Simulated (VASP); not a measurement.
# SrNbO3 (Pm-3m) in VASP: further runs

Runs on SrNbO3. Level: PBEsol. Tasks: single point.

Everything below comes from runs of VASP 6.6.1. Logs are shortened: lines on timing, memory, paths and dates and some standing lists are left out, and cuts for length are marked.

## Step 1: The cell of the first run

Symmetry: Pm-3m, No. 221, cubic system. The conventional cell has a = 4.123 Å, b = 4.123 Å, c = 4.123 Å, α = 90.00°, β = 90.00°, γ = 90.00°. Sr (site symmetry m-3m) has 12 O at 2.92 Å and 8 Nb at 3.57 Å within 3.8 Å. Within 2.7 Å of Nb (site symmetry m-3m) lie 6 O at 2.06 Å. O (site symmetry 4/mmm) has 2 Nb at 2.06 Å within 2.7 Å.

## Step 2: Single point, PBEsol

The input, INCAR:

```
SYSTEM = SrNbO3
PREC     = Accurate       ! precision mode
ENCUT    = 520            ! plane-wave cutoff, eV
EDIFF    = 1E-6           ! SCF threshold, eV
ISMEAR   = -1             ! smearing method
SIGMA    = 0.1            ! smearing width, eV
LREAL    = .FALSE.        ! projectors in reciprocal space
LASPH    = .TRUE.         ! aspherical terms in the spheres
NELM     = 80             ! most SCF steps
ALGO     = Normal         ! electronic algorithm
ISIF     = 2              ! what is computed and relaxed
LWAVE    = .FALSE.        ! write WAVECAR
LCHARG   = .FALSE.        ! write CHGCAR
GGA      = PS             ! functional
NBANDS   = 28             ! bands
```

The input, KPOINTS:

```
regular mesh
0
G
  7 7 7
  0 0 0
```

The input, POSCAR:

```
SrNbO3
1.0
    4.1232446941      0.0000000000      0.0000000000
    0.0000000000      4.1232446941      0.0000000000
    0.0000000000      0.0000000000      4.1232446941
Sr Nb O
1 1 3
Direct
    0.5000000000      0.5000000000      0.5000000000
    0.0000000000      0.0000000000      0.0000000000
    0.0000000000      0.5000000000      0.0000000000
    0.0000000000      0.0000000000      0.5000000000
    0.5000000000      0.0000000000      0.0000000000
```

Potentials or basis: VASP PAW PBE potentials, release 64 (Sr_sv, Nb_sv, O).

The run is started by

```bash
$ cat potpaw_PBE.64/Sr_sv/POTCAR potpaw_PBE.64/Nb_sv/POTCAR potpaw_PBE.64/O/POTCAR > POTCAR
$ mpirun -np 1 vasp_std > vasp.out
```

OUTCAR:

```text
SYSTEM = SrNbO3
   PREC = Accurate
   ENCUT = 520
   EDIFF = 1E-6
   ISMEAR = -1
   LREAL = .FALSE.
   LASPH = .TRUE.
   NELM = 80
   ISIF = 2
   GGA = PS

 ion  position               nearest neighbor table
   1  0.500  0.500  0.500-   3 2.92   4 2.92   5 2.92   3 2.92   5 2.92   4 2.92   5 2.92   5 2.92
                             3 2.92   4 2.92   3 2.92   4 2.92   2 3.57   2 3.57   2 3.57   2 3.57
   2  0.000  0.000  0.000-   3 2.06   4 2.06   5 2.06   4 2.06   3 2.06   5 2.06   1 3.57   1 3.57
                             1 3.57   1 3.57   1 3.57   1 3.57   1 3.57   1 3.57
   3  0.000  0.500  0.000-   2 2.06   2 2.06   1 2.92   1 2.92   1 2.92   1 2.92
   4  0.000  0.000  0.500-   2 2.06   2 2.06   1 2.92   1 2.92   1 2.92   1 2.92
   5  0.500  0.000  0.000-   2 2.06   2 2.06   1 2.92   1 2.92   1 2.92   1 2.92

  LATTYP: Found a simple cubic cell.
 ALAT       =     4.1232446941

  Lattice vectors:

 A1 = (   4.1232446941,   0.0000000000,   0.0000000000)
 A2 = (   0.0000000000,   4.1232446941,   0.0000000000)
 A3 = (   0.0000000000,   0.0000000000,   4.1232446941)

Analysis of symmetry for initial positions (statically):
=====================================================================
 Subroutine PRICEL returns:
 Original cell was already a primitive cell.

 Routine SETGRP: Setting up the symmetry group for a
 simple cubic supercell.

 Subroutine GETGRP returns: Found 48 space group operations
[... 9 lines left out ...]

 Routine SETGRP: Setting up the symmetry group for a
 simple cubic supercell.

 Subroutine GETGRP returns: Found 48 space group operations
[... 11 lines left out ...]
                                     Primitive cell

  volume of cell :      70.0999

  direct lattice vectors                    reciprocal lattice vectors
     4.123244694  0.000000000  0.000000000     0.242527445  0.000000000  0.000000000
     0.000000000  4.123244694  0.000000000     0.000000000  0.242527445  0.000000000
     0.000000000  0.000000000  4.123244694     0.000000000  0.000000000  0.242527445

  length of vectors
     4.123244694  4.123244694  4.123244694     0.242527445  0.242527445  0.242527445

  position of ions in fractional coordinates (direct lattice)
     0.500000000  0.500000000  0.500000000
     0.000000000  0.000000000  0.000000000
     0.000000000  0.500000000  0.000000000
     0.000000000  0.000000000  0.500000000
     0.500000000  0.000000000  0.000000000

  ion indices of the primitive-cell ions
   primitive index   ion index
                 1           1
                 2           2
                 3           3
                 4           4
[... 67 lines left out ...]
   NELM   =     80;   NELMIN=  2; NELMDL= -5     # of ELM steps
   EDIFF  = 0.1E-05   stopping-criterion for ELM
   LREAL  =      F    real-space projection
   EDIFFG = 0.1E-04   stopping-criterion for IOM
   NSW    =      0    number of steps for IOM
   IBRION =     -1    ionic relax: 0-MD 1-quasi-New 2-CG
   NFREE  =      0    steps in history (QN), initial steepest desc. (CG)
   ISIF   =      2    stress and relaxation
   ISYM   =      2    0-nonsym 1-usesym 2-fastsym
   POTIM  = 0.5000    time-step for ionic-motion
   TEBEG  =    0.0;   TEEND  =   0.0 temperature during run
   PSTRESS=    0.0 pullay stress
   NELECT =      41.0000    total number of electrons
   NUPDOWN=      -1.0000    fix difference up-down
   EMIN   =  10.00;   EMAX   =-10.00  energy-range for DOS
   EFERMI =   0.00;   METHOD = LEGACY
   ISMEAR =    -1;   SIGMA  =   0.10  broadening in eV -4-tet -1-fermi 0-gaus
   EFERMI_NEDOS =   21; number of points for ismear=-14 and -15
   IALGO  =     38    algorithm
   IMIX   =      4    mixing-type and parameters
     AMIX     =   0.40;   BMIX     =  1.00
     AMIX_MAG =   1.60;   BMIX_MAG =  1.00
  volume/ion in A,a.u.               =      14.02        94.61
  Fermi-wavevector in a.u.,A,eV,Ry     =   1.369085  2.587195 25.502667  1.874393
  Thomas-Fermi vector in A             =   2.494991
   LORBIT       =      0    0 simple, 1 ext, 2 COOP (PROOUT), +10 PAW based schemes
   GGA     = PS    functional components
   LHFCALC =     F    Hartree Fock is set to
   AEXX    =    0.0000 exact exchange contribution
   IVDW    =     0    specifies the selected vdW correction
   LEPSILON=     F    determine dielectric tensor
   LRPA    =     F    only Hartree local field effects (RPA)
 non-spin polarized calculation
  energy-cutoff  :      520.00
  volume of cell :       70.10
 maximum number of plane-waves:      1899
 NGX is ok and might be reduce to    32
   NGX = 15   NGY = 15   NGZ = 15

 number of electron      41.0000019 magnetization

 Free energy of the ion-electron system (eV)
  ---------------------------------------------------
  ext. energy  EPLUGINS =         0.00000000
  ---------------------------------------------------
  free energy    TOTEN  =       -42.90989040 eV

  energy without entropy =      -42.87995468  energy(sigma->0) =      -42.89492254

 E-fermi :   6.8640     XC(G=0): -10.9878

 val. band max:        6.8185767468   @ k =   0.4286   0.1429   0.1429
 cond. band min:       7.2716523994   @ k =   0.2857   0.0000   0.0000
 fundamental gap:      0.4530756527
 Fermi energy:         6.8639665301

 k-point     1 :       0.0000    0.0000    0.0000
  band No.  band energies     occupation
      1     -49.7646      2.00000
      2     -29.4851      2.00000
      3     -25.9135      2.00000
      4     -25.9135      2.00000
      5     -25.9135      2.00000
      6     -13.1939      2.00000
[... 609 lines left out ...]
     27      12.2866      0.00000
     28      12.3193      0.00000

------------------------ aborting loop because EDIFF is reached ----------------------------------------

  FORCE on cell =-STRESS in cart. coord.  units (eV):
  Direction    XX          YY          ZZ          XY          YZ          ZX
  --------------------------------------------------------------------------------------
  -------------------------------------------------------------------------------------
  Total       -5.4240676     -5.4240676     -5.4240676      0.0000000      0.0000000     -0.0000000
  in kB     -123.9704991   -123.9704991   -123.9704991      0.0000000      0.0000000     -0.0000000
  external PRESSURE =    -123.9704991 kB  Pullay stress =       0.0000000 kB

 VOLUME and BASIS-vectors are now :
 -----------------------------------------------------------------------------
  energy-cutoff  :      520.00
  volume of cell :       70.10
      direct lattice vectors                 reciprocal lattice vectors
     4.123244694  0.000000000  0.000000000     0.242527445  0.000000000  0.000000000
     0.000000000  4.123244694  0.000000000     0.000000000  0.242527445  0.000000000
     0.000000000  0.000000000  4.123244694     0.000000000  0.000000000  0.242527445

 POSITION                                       TOTAL-FORCE (eV/Angst)
 -----------------------------------------------------------------------------------
      2.06162      2.06162      2.06162         0.000000      0.000000      0.000000
      0.00000      0.00000      0.00000         0.000000      0.000000      0.000000
      0.00000      2.06162      0.00000         0.000000      0.000000      0.000000
      0.00000      0.00000      2.06162         0.000000      0.000000      0.000000
      2.06162      0.00000      0.00000         0.000000      0.000000      0.000000
 -----------------------------------------------------------------------------------
    total drift:                                0.000000      0.000000     -0.000000

  FREE ENERGIE OF THE ION-ELECTRON SYSTEM (eV)
  ---------------------------------------------------
  free  energy   TOTEN  =       -42.9098903995 eV

  energy  without entropy=      -42.8799546764  energy(sigma->0) =      -42.89492254
```

OSZICAR:

```text
N       E                     dE             d eps       ncg     rms          rms(c)
DAV:   1     0.344932196059E+03    0.34493E+03   -0.22222E+04  1120   0.143E+03
DAV:   2    -0.239433523794E+02   -0.36888E+03   -0.36036E+03  1456   0.439E+02
DAV:   3    -0.483106209701E+02   -0.24367E+02   -0.24156E+02  1760   0.104E+02
DAV:   4    -0.492792400124E+02   -0.96862E+00   -0.96215E+00  1796   0.175E+01
DAV:   5    -0.492963178867E+02   -0.17078E-01   -0.17001E-01  1644   0.202E+00    0.182E+01
DAV:   6    -0.431656529428E+02    0.61307E+01   -0.36053E+01  1688   0.356E+01    0.110E+01
DAV:   7    -0.429476276310E+02    0.21803E+00   -0.26920E+00  1604   0.105E+01    0.714E+00
DAV:   8    -0.429140910147E+02    0.33537E-01   -0.38539E-01  1716   0.495E+00    0.741E-01
DAV:   9    -0.429092660805E+02    0.48249E-02   -0.43683E-02  1912   0.146E+00    0.527E-01
DAV:  10    -0.429098719902E+02   -0.60591E-03   -0.66293E-03  1768   0.585E-01    0.193E-01
DAV:  11    -0.429098512989E+02    0.20691E-04   -0.96744E-04  1648   0.262E-01    0.620E-02
DAV:  12    -0.429098882172E+02   -0.36918E-04   -0.87453E-05  1616   0.736E-02    0.147E-02
DAV:  13    -0.429098905883E+02   -0.23711E-05   -0.10643E-05  1688   0.300E-02    0.176E-02
DAV:  14    -0.429098903995E+02    0.18881E-06   -0.25313E-06  1260   0.121E-02
   1 F= -.42909890E+02 E0= -.42894923E+02  d E =-.299357E-01
```

Run time: 59 s. Hardware: 1 thread of Intel Xeon 8259CL, shared host; peak memory 0.2 GiB.

Results:

```yaml
Free_energy: -42.9099 eV
Pressure: -12.4 GPa
```

Caveat: the PAW data sets were made with another functional, which shifts forces and pressure a little; an odd number of electrons without spin polarisation forces a metal; a magnetic or distorted state may lie lower.

## Step 3: Single point, PBEsol

This run uses another cell than the first one, of 14.29 Å³/atom, 1.019 times its volume.

The input, INCAR:

```
PREC = Accurate
ENCUT = 520
EDIFF = 1E-6
ISMEAR = -1
SIGMA = 0.1
LREAL = F
LASPH = T
NELM = 100
ALGO = Normal
ISIF = 2
LWAVE = F
LCHARG = F
GGA = PS
NBANDS = 28
```

The input, KPOINTS:

```
Automatic mesh
0
Gamma
  7 7 7
```

POSCAR: that of step 2 with these lines changed.

```diff
@@ -2,5 +2,5 @@
 1.0
-    4.1232446941      0.0000000000      0.0000000000
-    0.0000000000      4.1232446941      0.0000000000
-    0.0000000000      0.0000000000      4.1232446941
+    4.1495081073      0.0000000000      0.0000000000
+    0.0000000000      4.1495081073      0.0000000000
+    0.0000000000      0.0000000000      4.1495081073
 Sr Nb O
```

Potentials or basis: VASP PAW PBE potentials, release 64 (Sr_sv, Nb_sv, O).

The run is started by

```bash
$ cat potpaw_PBE.64/Sr_sv/POTCAR potpaw_PBE.64/Nb_sv/POTCAR potpaw_PBE.64/O/POTCAR > POTCAR
$ mpirun -np 1 vasp_std > vasp.out
```

Run time: 56 s. Hardware: 1 thread of Intel Xeon 8259CL, shared host; peak memory 0.2 GiB.

Results (log left out):

```
Free energy : -42.7970 eV
Pressure    : -14.8 GPa
```

Levels at points of the mesh, in eV from the Fermi level:
```
           k point  band 16  band 17  band 18  band 19  band 20  band 21  band 22  band 23  band 24  band 25
(0.00, 0.00, 0.00)    -4.24    -4.24    -3.74    -3.74    -3.74    -1.04    -1.04    -1.04     1.32     1.86
```

Caveat: the PAW data sets were made with another functional, which shifts forces and pressure a little; an odd number of electrons without spin polarisation forces a metal; a magnetic or distorted state may lie lower.
